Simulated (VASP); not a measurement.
# Mesh, vacuum, cutoff and functional for the (0 0 1) face of VSe2

Wanted: the error that each setting leaves in the work function or ionisation potential of the (0 0 1) face of VSe2. The start is a cell from a database of measured crystal structures.

Method: PBEsol, spin-polarised from a ferromagnetic start; plane waves and PAW (Se, V), in the first sound run; inputs show where later runs differ, in VASP 6.6.1.

The database entry behind the starting cell differs from later determinations by our own check (c about 0.5 % long), so it need not match the best structure at ambient conditions.

### Step 1. Starting point

The cell holds 6 atoms: 4 Se and 2 V. Cell: a = 3.355 Å, b = 3.355 Å, c = 24.201 Å, α = 90.0°, β = 90.0°, γ = 120.0°. It derives from VSe2. The (0 0 1) slab of VSe2, cut from the database cell. Vacuum lies along c.

### Step 2. The base run

The base run sets the number that all others are held against.

Contents of INCAR:

```
SYSTEM = VSe2
PREC = Normal
ENCUT = 350
EDIFF = 1E-06
NELM = 120
ISMEAR = 0
SIGMA = 0.05
LREAL = .FALSE.
ALGO = Normal
GGA = PS
NBANDS = 29
ISPIN = 2
MAGMOM = 0 0 0 0 2 2
LASPH = .TRUE.
LMAXMIX = 4
LORBIT = 11
LWAVE = .FALSE.
LCHARG = .FALSE.
KPAR = 4
IDIPOL = 3
LDIPOL = .TRUE.
DIPOL = 0.5 0.5 0.5
LVHAR = .TRUE.
LVACPOTAV = .TRUE.
NEDOS = 1500
```

Contents of POSCAR:

```
VSe2
1.0
    3.3550020656      0.0000000000      0.0000000000
   -1.6775010328      2.9055170186      0.0000000000
    0.0000000000      0.0000000000     24.2010000000
Se V
4 2
Direct
    0.6666666700      0.3333333300      0.3099045500
    0.3333333300      0.6666666700      0.4366348500
    0.6666666700      0.3333333300      0.5633651500
    0.3333333300      0.6666666700      0.6900954500
    0.0000000000      0.0000000000      0.3732697000
    0.0000000000      0.0000000000      0.6267303000
```

Contents of KPOINTS:

```
Automatic mesh
0
Gamma
9 9 1
0 0 0
```

Potentials, in the order of the species: Se and V (PBE family, release 64).

Launch:

```console
$ mpirun -np 4 vasp_std
```

What it wrote:

```text
[banner, memory and clock lines left out]
running    4 mpi-ranks, on    1 nodes
 distrk:  each k-point on    1 cores,    4 groups
 distr:  one band on    1 cores,    1 groups

 POSCAR found type information on POSCAR SeV
 POSCAR found :  2 types and       6 ions
|                                                                             |
|               ----> ADVICE to this user running VASP <----                  |
|                                                                             |
|     You enforced a specific xc type in the INCAR file but a different       |
|     [... a line on the potential file left out ...]
|     I HOPE YOU KNOW WHAT YOU ARE DOING!                                     |
|                                                                             |

 LDA part: xc-table for (Slater+PW92), standard interpolation
 POSCAR, INCAR and KPOINTS ok, starting setup
 FFT: planning ... GRIDC
 FFT: planning ... GRID_SOFT
 FFT: planning ... GRID
 WAVECAR not read
 entering main loop
       N       E                     dE             d eps       ncg     rms          rms(c)
DAV:   1     0.264417224141E+03    0.26442E+03   -0.92911E+03  1392   0.716E+02
DAV:   2     0.540300150513E+01   -0.25901E+03   -0.23945E+03  1445   0.199E+02
DAV:   3    -0.416784771460E+02   -0.47081E+02   -0.44408E+02  1998   0.950E+01
DAV:   4    -0.441948598122E+02   -0.25164E+01   -0.24857E+01  1925   0.266E+01
DAV:   5    -0.442574651428E+02   -0.62605E-01   -0.62560E-01  1875   0.424E+00    0.245E+01
DAV:   6    -0.483730136713E+02   -0.41155E+01   -0.29237E+01  2066   0.742E+01    0.302E+01
DAV:   7    -0.415116586981E+02    0.68614E+01   -0.65276E+01  1896   0.118E+02    0.142E+01
DAV:   8    -0.388791620354E+02    0.26325E+01   -0.85938E+00  2028   0.178E+01    0.763E+00
DAV:   9    -0.381075869954E+02    0.77158E+00   -0.58635E-01  2182   0.847E+00    0.445E+00
DAV:  10    -0.380595589243E+02    0.48028E-01   -0.15773E-01  2186   0.440E+00    0.285E+00
DAV:  11    -0.383983748108E+02   -0.33882E+00   -0.76921E-01  1906   0.106E+01    0.265E+00
DAV:  12    -0.383802663257E+02    0.18108E-01   -0.76577E-02  2107   0.318E+00    0.163E+00
DAV:  13    -0.384757273762E+02   -0.95461E-01   -0.22034E-02  1793   0.828E-01    0.172E+00
DAV:  14    -0.385851829458E+02   -0.10946E+00   -0.50884E-02  1844   0.149E+00    0.112E+00
DAV:  15    -0.386693248635E+02   -0.84142E-01   -0.37522E-02  1909   0.127E+00    0.675E-01
DAV:  16    -0.387282109242E+02   -0.58886E-01   -0.24644E-02  1992   0.150E+00    0.274E-01
DAV:  17    -0.387370239912E+02   -0.88131E-02   -0.34161E-03  1608   0.241E-01    0.229E-01
DAV:  18    -0.387378461946E+02   -0.82220E-03   -0.49112E-04  2032   0.174E-01    0.121E-01
DAV:  19    -0.387416340224E+02   -0.37878E-02   -0.13432E-03  2043   0.407E-01    0.121E-01
DAV:  20    -0.387417542576E+02   -0.12024E-03   -0.12425E-04  2140   0.109E-01    0.864E-02
DAV:  21    -0.387418224329E+02   -0.68175E-04   -0.15430E-04  2077   0.144E-01    0.253E-02
DAV:  22    -0.387421252189E+02   -0.30279E-03   -0.12176E-04  1814   0.928E-02    0.182E-02
DAV:  23    -0.387422961551E+02   -0.17094E-03   -0.34602E-05  1595   0.392E-02    0.732E-03
DAV:  24    -0.387423743229E+02   -0.78168E-04   -0.18193E-05  1655   0.242E-02    0.655E-03
DAV:  25    -0.387424433648E+02   -0.69042E-04   -0.77694E-06  1463   0.929E-03    0.747E-03
DAV:  26    -0.387425142391E+02   -0.70874E-04   -0.48458E-06  1595   0.194E-02    0.139E-03
DAV:  27    -0.387425274049E+02   -0.13166E-04   -0.95414E-07  1259   0.426E-03    0.200E-03
DAV:  28    -0.387425366995E+02   -0.92947E-05   -0.28008E-07  1117   0.413E-03    0.878E-04
DAV:  29    -0.387425456535E+02   -0.89540E-05   -0.26035E-07  1106   0.250E-03    0.696E-04
DAV:  30    -0.387425498374E+02   -0.41838E-05   -0.16026E-07  1091   0.198E-03    0.545E-04
DAV:  31    -0.387425511018E+02   -0.12644E-05   -0.42876E-08   998   0.115E-03    0.226E-04
DAV:  32    -0.387425516560E+02   -0.55422E-06   -0.18330E-08   937   0.800E-04
|                                                                             |
|           W    W    AA    RRRRR   N    N  II  N    N   GGGG   !!!           |
|           W    W   A  A   R    R  NN   N  II  NN   N  G    G  !!!           |
|           W    W  A    A  R    R  N N  N  II  N N  N  G       !!!           |
|           W WW W  AAAAAA  RRRRR   N  N N  II  N  N N  G  GGG   !            |
|           WW  WW  A    A  R   R   N   NN  II  N   NN  G    G                |
|           W    W  A    A  R    R  N    N  II  N    N   GGGG   !!!           |
|                                                                             |
|     Did not find any points to average over, which means that no vacuum     |
|     field-free region was found. Please increase the size of  your cell     |
|     in the dimension of the dipole correction to obtain accurate            |
|     workfunction values.                                                    |
|                                                                             |

   1 F= -.38742552E+02 E0= -.38740713E+02  d E =-.367717E-02  mag=     1.3673
```

It took 30 s on 4 MPI ranks of Intel Xeon Platinum 8488C (Sapphire Rapids), shared host; peak memory 0.94 GiB.

The logs omit lines about the potential files and the build; timing stands in the text.

OUTCAR, selected parts (step 2):

```text
ion  position               nearest neighbor table
   1  0.667  0.333  0.310-   5 2.47   5 2.47   5 2.47
   2  0.333  0.667  0.437-   5 2.47   5 2.47   5 2.47
   3  0.667  0.333  0.563-   6 2.47   6 2.47   6 2.47
   4  0.333  0.667  0.690-   6 2.47   6 2.47   6 2.47
   5  0.000  0.000  0.373-   2 2.47   1 2.47   2 2.47   1 2.47   2 2.47   1 2.47
   6  0.000  0.000  0.627-   3 2.47   4 2.47   3 2.47   4 2.47   3 2.47   4 2.47

  LATTYP: Found a hexagonal cell.
 ALAT       =     3.3550020656
 C/A-ratio  =     7.2134083756

 Subroutine GETGRP returns: Found 12 space group operations
 (whereof 12 operations were pure point group operations)

The static configuration has the point symmetry D_3d.

 Found     12 irreducible k-points:

   k-points           NKPTS =     12   k-points in BZ     NKDIM =     12   number of bands    NBANDS=     29

   dimension x,y,z NGX =    16 NGY =   16 NGZ =  112
   dimension x,y,z NGXF=    32 NGYF=   32 NGZF=  224

   ENCUT  =  350.0 eV  25.72 Ry    5.07 a.u.   5.12  5.12 36.92*2*pi/ulx,y,z

   NELECT =      34.0000    total number of electrons

 k-points in reciprocal lattice and weights: Automatic mesh
   0.00000000  0.00000000  0.00000000       0.012
   0.11111111 -0.00000000  0.00000000       0.074
   0.22222222  0.00000000  0.00000000       0.074
   0.33333333 -0.00000000  0.00000000       0.074
   0.44444444  0.00000000  0.00000000       0.074
   0.11111111  0.11111111  0.00000000       0.074
   0.22222222  0.11111111  0.00000000       0.148
   0.33333333  0.11111111  0.00000000       0.148
   0.44444444  0.11111111  0.00000000       0.074
   0.22222222  0.22222222  0.00000000       0.074
   0.33333333  0.22222222  0.00000000       0.148
   0.33333333  0.33333333  0.00000000       0.025

 dipolmoment           0.000000      0.000000     -0.000000 electrons x Angstroem

 average (electrostatic) potential at core
       1 -58.3850       2 -58.4582       3 -58.4582       4 -58.3850       5 -46.4684
       6 -46.4684

 E-fermi :  -0.2013

 spin component 1
 k-point     1 :       0.0000    0.0000    0.0000
  band No.  band energies     occupation
    ...
     13      -0.7236      1.00000
     14      -0.7236      1.00000
     15      -0.7202      1.00000
     16      -0.7202      1.00000
     17      -0.5265      1.00000
     18      -0.0444      0.00000
     19       0.5311      0.00000
     20       0.5311      0.00000
     21       0.6157      0.00000
     22       0.6157      0.00000
    ...

 k-point     2 :       0.1111   -0.0000    0.0000
  band No.  band energies     occupation
    ...
     14      -1.1453      1.00000
     15      -1.0220      1.00000
     16      -0.9970      1.00000
     17      -0.6176      1.00000
     18      -0.4064      1.00000
     19       0.3854      0.00000
     20       0.6693      0.00000
     21       0.6848      0.00000
     22       0.7577      0.00000
     23       2.2980      0.00000
    ...

 k-point     3 :       0.2222    0.0000    0.0000
  band No.  band energies     occupation
    ...
     14      -1.4275      1.00000
     15      -1.3743      1.00000
     16      -1.2545      1.00000
     17      -0.8373      1.00000
     18      -0.6907      1.00000
     19       0.3453      0.00000
     20       0.6553      0.00000
     21       0.6643      0.00000
     22       0.7539      0.00000
     23       1.6278      0.00000
    ...

 k-point     4 :       0.3333   -0.0000    0.0000
  band No.  band energies     occupation
    ...
     14      -1.8467      1.00000
     15      -1.5083      1.00000
     16      -1.4167      1.00000
     17      -1.1190      1.00000
     18      -0.9504      1.00000
     19       0.3857      0.00000
     20       0.4376      0.00000
     21       0.4539      0.00000
     22       0.6738      0.00000
     23       1.9825      0.00000
    ...

 k-point     5 :       0.4444    0.0000    0.0000
  band No.  band energies     occupation
    ...
     14      -2.1875      1.00000
     15      -1.4101      1.00000
     16      -1.2669      1.00000
     17      -1.2439      1.00000
     18      -1.0726      1.00000
     19       0.1599      0.00000
     20       0.1717      0.00000
     21       0.5637      0.00000
     22       0.6370      0.00000
     23       2.4912      0.00000
    ...

 k-point     6 :       0.1111    0.1111    0.0000
  band No.  band energies     occupation
    ...
     14      -1.7721      1.00000
     15      -1.4936      1.00000
     16      -1.0447      1.00000
     17      -0.6202      1.00000
     18      -0.4791      1.00000
     19       0.4021      0.00000
     20       0.5471      0.00000
     21       0.5893      0.00000
     22       0.7928      0.00000
     23       1.9841      0.00000
    ...

  Total       -2.3212850     -2.3212850      0.4754388      0.0000000      0.0000000     -0.0000000
  in kB      -15.7648385    -15.7648385      3.2289084      0.0000000      0.0000000     -0.0000000
  external PRESSURE =      -9.4335895 kB  Pullay stress =       0.0000000 kB

  energy-cutoff  :      350.00
  volume of cell :      235.91
      direct lattice vectors                 reciprocal lattice vectors
     3.355002066  0.000000000  0.000000000     0.298062410  0.172086412  0.000000000
    -1.677501033  2.905517019  0.000000000     0.000000000  0.344172825  0.000000000
     0.000000000  0.000000000 24.201000000     0.000000000  0.000000000  0.041320607

 POSITION                                       TOTAL-FORCE (eV/Angst)
 -----------------------------------------------------------------------------------
      1.67750      0.96851      7.50000         0.000000     -0.000000     -0.148938
     -0.00000      1.93701     10.56700        -0.000000      0.000000      0.097421
      1.67750      0.96851     13.63400         0.000000     -0.000000     -0.097421
     -0.00000      1.93701     16.70100         0.000000      0.000000      0.148938
      0.00000      0.00000      9.03350        -0.000000      0.000000      0.092652
      0.00000      0.00000     15.16750        -0.000000     -0.000000     -0.092652
 -----------------------------------------------------------------------------------
    total drift:                               -0.000000      0.000000     -0.000000

  FREE ENERGIE OF THE ION-ELECTRON SYSTEM (eV)
  ---------------------------------------------------
  free  energy   TOTEN  =       -38.7425516560 eV

  energy  without entropy=      -38.7388744837  energy(sigma->0) =      -38.74071307

 vacuum level on the upper side and lower side of the slab         4.885         4.885

 total charge
# of ion       s       p       d       tot
------------------------------------------
    1        1.481   2.315   0.049   3.845
    2        1.482   2.308   0.051   3.841
    3        1.482   2.308   0.051   3.841
    4        1.481   2.315   0.049   3.845
    5        0.443   0.690   3.512   4.644
    6        0.443   0.690   3.512   4.644
--------------------------------------------------
tot          6.811  10.626   7.225  24.662

 magnetization (x)
# of ion       s       p       d       tot
------------------------------------------
    1       -0.001  -0.042   0.004  -0.039
    2       -0.000  -0.040   0.004  -0.036
    3       -0.000  -0.040   0.004  -0.036
    4       -0.001  -0.042   0.004  -0.039
    5        0.011   0.007   0.716   0.734
    6        0.011   0.007   0.716   0.734
--------------------------------------------------
tot          0.019  -0.151   1.449   1.317

[... 6 further parts left out ...]
```

The magnetic state follows from one typed start and may not be the lowest. The PAW data sets were made with PBE, which is usual practice but a small mismatch for other functionals. The data set V keeps the semicore shell frozen, which is cheaper and a little less accurate.

Numbers from this step:

* electronic cycles: 32
* electrons: 34
* free energy (TOTEN): -38.74 eV
* energy at zero smearing: -38.74 eV
* Fermi energy: -0.2013 eV
* moment of the cell, from the last line of the log: 1.367 μB
* labelled metallic, from the levels on this mesh: yes
* dipole moment: 0, 0, 0 e·Å
* vacuum levels: 4.885, 4.885 eV
* work functions of the upper and lower face: 5.086, 5.086 eV
* highest filled level below the vacuum: 5.086 eV

Spin moment in the PAW sphere by atom:

```csv
atom,spin moment in the PAW sphere (μB)
Se1,-0.039
Se2,-0.036
Se3,-0.036
Se4,-0.039
V5,0.734
V6,0.734
```

The planar average of the electrostatic potential oscillates, so the rows of the table below give means over windows of 1 Å about each position, cut where the curve ends. Its maxima inside the range that stand out by 2 % of the span (Å: eV): 8.4: -4.66, 9.6: -4.76, 12.1: 4.11, 14.6: -4.76, 15.8: -4.66. Its minima: 7.7: -9.87, 9.1: -7.14, 10.4: -9.90, 13.8: -9.90, 15.1: -7.14, 16.5: -9.87.

Zero at the Fermi level. The planar average of the electrostatic potential by height; means over each step:

```csv
height (Å),planar average of the electrostatic potential (eV)
0,5.09
1,5.09
2,5.09
3,5.09
4,5.08
5,5.05
6,4.26
7,-4.80
8,-7.63
9,-6.36
10,-7.36
11,-5.65
12,3.56
13,-3.18
14,-8.31
15,-6.24
16,-6.77
17,-7.07
18,3.58
19,5.01
20,5.08
21,5.09
22,5.09
23,5.09
24,5.09
```

Density of states in the PAW spheres, an atom over height of the layer and energy from the Fermi level.

Ten even steps from '_' (0.00 states/eV) to '@' (2.30 states/eV), each cell a mean:
```
__@@____@@__
__==____==__
__++____++__
__::____::__
..::....::..
............
------------
--++::::++--
--**----**--
::==::::==::
..--::::--..
............
............
::--::::--::
............
__........__
____________
____________
____________
____________
____________
____________
```
Columns: height of the layer (Å) from 7.5 to 16.7 (not evenly spaced); rows upwards: energy from the Fermi level (eV) from -7.9 to 0.5.

Force by atom:

```csv
atom,x (eV/Å),y (eV/Å),z (eV/Å),size
Se1,0.000,0.000,-0.149,0.149
Se2,0.000,0.000,0.097,0.097
Se3,0.000,0.000,-0.097,0.097
Se4,0.000,0.000,0.149,0.149
V5,0.000,0.000,0.093,0.093
V6,0.000,0.000,-0.093,0.093
```

The highest filled level lies 5.09 eV below the vacuum at the upper face.

Only the dipole across the slab is computed (IDIPOL = 3); zeros along the plane are no results.

The map of layer states is cut here 0.5 eV above the Fermi level, so it leaves out the states above that.

(Part 1 of 5 ends here.)

[Lines on the potential files, build, host, timing and source positions are cut from VASP's logs without a mark.]

[Logs are printed without paths, hosts, clocks, repeated set-up lines and the standing remarks that a program may print on its own settings, such as how far it seeks lower states.]

[Hosts, paths, dates, database ids (printed as entryN), source tags and the programs' standing remarks are cut or masked in the printed files.]

[In band tables of VASP the shares of atoms and orbitals are scaled to a sum of 1 inside the atoms' spheres.]

[Runs that stopped without an error message from VASP are left out.]
